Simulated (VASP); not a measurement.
# Si (I4/mmm) in VASP: single point with r2SCAN

Aim: the single point of Si with r2SCAN.

Program: VASP 6.6.1. These are calculated values, not measurements. Logs are shortened: lines on timing, memory, paths and dates and some standing lists are left out, and cuts for length are marked.

## Step 1: The cell of the first run

The structure is tetragonal, space group I4/mmm (No. 139). Conventional cell: a = 3.318 Å, b = 3.318 Å, c = 2.553 Å, α = 90.00°, β = 90.00°, γ = 90.00°. Si (site symmetry 4/mmm) has 14 Si at 2.55 to 3.32 Å within 3.4 Å.

## Step 2: Single point, r2SCAN

POSCAR reads:

```
Si
1.0
   -1.6588457136     -1.6588457136      1.2763369320
   -1.6588457136      1.6588457136      1.2763369320
   -3.3176914272      0.0000000000     -2.5526738641
Si
2
Direct
    0.5000000000      0.5000000000      0.5000000000
    0.0000000000      0.0000000000      0.0000000000
```

INCAR.step1 reads:

```
PREC = Accurate ; ENCUT = 520
ISMEAR = 0 ; SIGMA = 0.15
LREAL = False ; LASPH = True
NELM = 80 ; NBANDS = 11
GGA = PE ; ALGO = Normal
EDIFF = 1E-4 ; LWAVE = True
LCHARG = False
```

INCAR.step2 reads:

```
PREC = Accurate ; ENCUT = 520
EDIFF = 1E-6 ; ISMEAR = 0
SIGMA = 0.15 ; LREAL = False
LASPH = True ; NELM = 80
ALGO = Normal ; ISIF = 2
LWAVE = False ; LCHARG = False
METAGGA = R2SCAN ; LMIXTAU = True
NBANDS = 11 ; ISTART = 1
```

KPOINTS reads:

```
regular mesh
0
Gamma
  24 24 16
```

Potentials or basis: VASP PAW PBE potentials, release 64 (Si).

Command:

```
$ cat potpaw_PBE.64/Si/POTCAR > POTCAR
$ cp INCAR.step1 INCAR
$ mpirun -np 1 vasp_std > vasp.out
$ cp INCAR.step2 INCAR
$ mpirun -np 1 vasp_std > vasp.out
```

OUTCAR:

```text
PREC = Accurate
   ENCUT = 520
   EDIFF = 1E-6
   ISMEAR = 0
   LREAL = False
   LASPH = True
   NELM = 80
   ISIF = 2
   METAGGA = R2SCAN
   ISTART = 1

 ion  position               nearest neighbor table
   1  0.500  0.500  0.500-   2 2.55   2 2.55   2 2.67   2 2.67   2 2.67   2 2.67
   2  0.000  0.000  0.000-   1 2.55   1 2.55   1 2.67   1 2.67   1 2.67   1 2.67

  LATTYP: Found a base centered monoclinic cell.
 ALAT       =     4.1860745648
 B/A-ratio  =     0.7925543073
 C/A-ratio  =     1.0000000000
 COS(beta)  =    -0.2562846602

  Lattice vectors:

 A1 = (   1.6588457136,   1.6588457136,  -1.2763369320)
 A2 = (   1.6588457136,  -1.6588457136,  -1.2763369320)
 A3 = (  -3.3176914272,   0.0000000000,  -2.5526738641)

Analysis of symmetry for initial positions (statically):
=====================================================================
 Subroutine PRICEL returns following result:

  LATTYP: Found a body centered tetragonal cell.
 ALAT       =     3.3176914272
 C/A-ratio  =     0.7694126835

  Lattice vectors:

 A1 = (  -1.6588457136,   1.6588457136,  -1.2763369320)
 A2 = (   1.6588457136,  -1.6588457136,  -1.2763369320)
 A3 = (  -1.6588457136,  -1.6588457136,   1.2763369320)

   2 primitive cells build up your supercell.

 Routine SETGRP: Setting up the symmetry group for a
 base centered monoclinic supercell.

 Subroutine GETGRP returns: Found  4 space group operations
 (whereof  4 operations were pure point group operations)
 out of a pool of  4 trial point group operations.

The static configuration has the point symmetry C_2h.

Analysis of symmetry for dynamics (positions and initial velocities):
=====================================================================
 Subroutine PRICEL returns following result:

  LATTYP: Found a body centered tetragonal cell.
 ALAT       =     3.3176914272
 C/A-ratio  =     0.7694126835

  Lattice vectors:

 A1 = (  -1.6588457136,   1.6588457136,  -1.2763369320)
 A2 = (   1.6588457136,  -1.6588457136,  -1.2763369320)
 A3 = (  -1.6588457136,  -1.6588457136,   1.2763369320)

   2 primitive cells build up your supercell.

 Routine SETGRP: Setting up the symmetry group for a
 base centered monoclinic supercell.

[... 96 lines left out ...]
   ISPIN  =      1    spin polarized calculation?
   LNONCOLLINEAR =      F non collinear calculations
   LSORBIT =      F    spin-orbit coupling
   LASPH  =      T    aspherical Exc in radial PAW
   ENCUT  =  520.0 eV  38.22 Ry    6.18 a.u.   4.97  4.97  7.78*2*pi/ulx,y,z
   NELM   =     80;   NELMIN=  2; NELMDL=  0     # of ELM steps
   EDIFF  = 0.1E-05   stopping-criterion for ELM
   LREAL  =      F    real-space projection
[... 7 lines left out ...]
   TEBEG  =    0.0;   TEEND  =   0.0 temperature during run
   PSTRESS=    0.0 pullay stress
   NELECT =       8.0000    total number of electrons
   NUPDOWN=      -1.0000    fix difference up-down
   EMIN   =  10.00;   EMAX   =-10.00  energy-range for DOS
   EFERMI =   0.00;   METHOD = LEGACY
   ISMEAR =     0;   SIGMA  =   0.15  broadening in eV -4-tet -1-fermi 0-gaus
   EFERMI_NEDOS =   21; number of points for ismear=-14 and -15
   IALGO  =     38    algorithm
   IMIX   =      4    mixing-type and parameters
     AMIX     =   0.40;   BMIX     =  1.00
     AMIX_MAG =   1.60;   BMIX_MAG =  1.00
  volume/ion in A,a.u.               =      14.05        94.81
  Fermi-wavevector in a.u.,A,eV,Ry     =   1.077000  2.035235 15.781794  1.159929
  Thomas-Fermi vector in A             =   2.212900
   LORBIT       =      0    0 simple, 1 ext, 2 COOP (PROOUT), +10 PAW based schemes
   METAGGA = R2SCAN    functional components
   LHFCALC =     F    Hartree Fock is set to
   AEXX    =    0.0000 exact exchange contribution
   IVDW    =     0    specifies the selected vdW correction
   LEPSILON=     F    determine dielectric tensor
   LRPA    =     F    only Hartree local field effects (RPA)
 non-spin polarized calculation
 Gauss-broadening in eV      SIGMA  =   0.15
  energy-cutoff  :      520.00
  volume of cell :       28.10
 maximum number of plane-waves:       774
   NGX =  9   NGY =  9   NGZ = 15

 number of electron       8.0000000 magnetization

 Free energy of the ion-electron system (eV)
  ---------------------------------------------------
  ext. energy  EPLUGINS =         0.00000000
  ---------------------------------------------------
  free energy    TOTEN  =       -16.19639913 eV

  energy without entropy =      -16.18846721  energy(sigma->0) =      -16.19243317

 E-fermi :  10.5434     XC(G=0): -12.0350

 val. band max:       10.5412009129   @ k =   0.2500   0.1667   0.4375
 cond. band min:      10.5435585684   @ k =  -0.2917   0.4167   0.0625
 fundamental gap:      0.0023576555
 Fermi energy:        10.5433962557

 k-point     1 :       0.0000    0.0000    0.0000
  band No.  band energies     occupation
      1      -5.0681      2.00000
      2       3.7530      2.00000
      3       4.5765      2.00000
      4      15.5550      0.00000
      5      16.8680      0.00000
      6      17.2308      0.00000
      7      19.8781      0.00000
      8      20.4568      0.00000
      9      20.5563      0.00000
     10      20.5565      0.00000
     11      23.5398      0.00000
[... 309 lines left out ...]
 k-point    24 :       0.4583    0.0417   -0.0000
  band No.  band energies     occupation
      1      -0.3613      2.00000
      2       1.8543      2.00000
      3       6.4859      2.00000
      4       8.6389      2.00000
      5      11.0414      0.00000
      6      13.1150      0.00000
      7      17.3768      0.00000
      8      18.3584      0.00000
      9      20.9965      0.00000
     10      22.0394      0.00000
     11      24.5257      0.00000

 [... further k-points ...]

------------------------ aborting loop because EDIFF is reached ----------------------------------------

  FORCE on cell =-STRESS in cart. coord.  units (eV):
  Direction    XX          YY          ZZ          XY          YZ          ZX
  --------------------------------------------------------------------------------------
  -------------------------------------------------------------------------------------
  Total       -0.0325322      0.0018929      0.0948230      0.0000000      0.0000000     -0.0335636
  in kB       -1.8550554      0.1079398      5.4070087      0.0000000      0.0000000     -1.9138687
  external PRESSURE =       1.2199644 kB  Pullay stress =       0.0000000 kB

 VOLUME and BASIS-vectors are now :
 -----------------------------------------------------------------------------
  energy-cutoff  :      520.00
  volume of cell :       28.10
      direct lattice vectors                 reciprocal lattice vectors
    -1.658845714 -1.658845714  1.276336932    -0.150707204 -0.301414409  0.195873044
    -1.658845714  1.658845714  1.276336932    -0.150707204  0.301414409  0.195873044
    -3.317691427  0.000000000 -2.552673864    -0.150707204  0.000000000 -0.195873044

 POSITION                                       TOTAL-FORCE (eV/Angst)
 -----------------------------------------------------------------------------------
     -3.31769      0.00000     -0.00000         0.000000      0.000000      0.000000
      0.00000      0.00000      0.00000        -0.000000     -0.000000     -0.000000
 -----------------------------------------------------------------------------------
    total drift:                               -0.000000      0.000000     -0.000000

  FREE ENERGIE OF THE ION-ELECTRON SYSTEM (eV)
  ---------------------------------------------------
  free  energy   TOTEN  =       -16.1963991306 eV

  energy  without entropy=      -16.1884672074  energy(sigma->0) =      -16.19243317
```

OUTCAR.step1:

```text
PREC = Accurate
   ENCUT = 520
   ISMEAR = 0
   LREAL = False
   LASPH = True
[... 580 lines left out ...]
     -3.31769      0.00000     -0.00000        -0.000000     -0.000000     -0.000000
      0.00000      0.00000      0.00000         0.000000      0.000000      0.000000
 -----------------------------------------------------------------------------------
    total drift:                               -0.000000      0.000000     -0.000000

  FREE ENERGIE OF THE ION-ELECTRON SYSTEM (eV)
  ---------------------------------------------------
  free  energy   TOTEN  =        -9.8703851203 eV

  energy  without entropy=       -9.8618164324  energy(sigma->0) =       -9.86610078
```

OSZICAR.step1:

```text
N       E                     dE             d eps       ncg     rms          rms(c)
DAV:   1     0.443251630493E+01    0.44325E+01   -0.34265E+03 53412   0.587E+02
DAV:   2    -0.952044143187E+01   -0.13953E+02   -0.13316E+02 68522   0.840E+01
DAV:   3    -0.990830542276E+01   -0.38786E+00   -0.38376E+00 69397   0.108E+01
DAV:   4    -0.990971395948E+01   -0.14085E-02   -0.14082E-02 64164   0.805E-01
DAV:   5    -0.990971910450E+01   -0.51450E-05   -0.51452E-05 66483   0.445E-02    0.417E+00
DAV:   6    -0.988480111688E+01    0.24918E-01   -0.66768E-03 60903   0.392E-01    0.233E+00
DAV:   7    -0.987044857471E+01    0.14353E-01   -0.13462E-02 58465   0.555E-01    0.170E-01
DAV:   8    -0.987038512031E+01    0.63454E-04   -0.19551E-04 67358   0.976E-02
   1 F= -.98703851E+01 E0= -.98661008E+01  d E =-.856869E-02
```

It took 38 min on 1 thread of Oxide Virtual Turin-like, shared host; peak memory 0.59 GiB.

What came out:

| Item | Value |
| --- | --- |
| Free energy | -16.1964 eV |
| Pressure | 0.1 GPa |
| Band gap on the k mesh | zero (bands 4 and 5 overlap by 9.06 eV) |

Levels at points of the mesh, in eV from the Fermi level:
```tsv
k point	band 2	band 3	band 4	band 5	band 6	band 7
(0.00, 0.00, 0.00)	-6.79	-5.97	5.01	6.32	6.69	9.33
(0.50, 0.00, 0.00)	-9.88	-3.08	-3.08	1.46	1.46	7.49
(0.50, 0.50, 0.00)	-5.97	-3.07	-3.07	-2.25	1.11	5.01
(0.00, 0.00, 0.50)	-13.27	4.49	4.49	5.47	5.47	7.51
(0.50, 0.00, 0.50)	-8.01	-6.79	-5.97	5.01	6.32	6.69
(0.50, 0.50, 0.50)	-6.56	-1.85	-1.85	-0.90	-0.90	1.63
```

Caveat: the PAW data sets were made with another functional, which shifts forces and pressure a little.
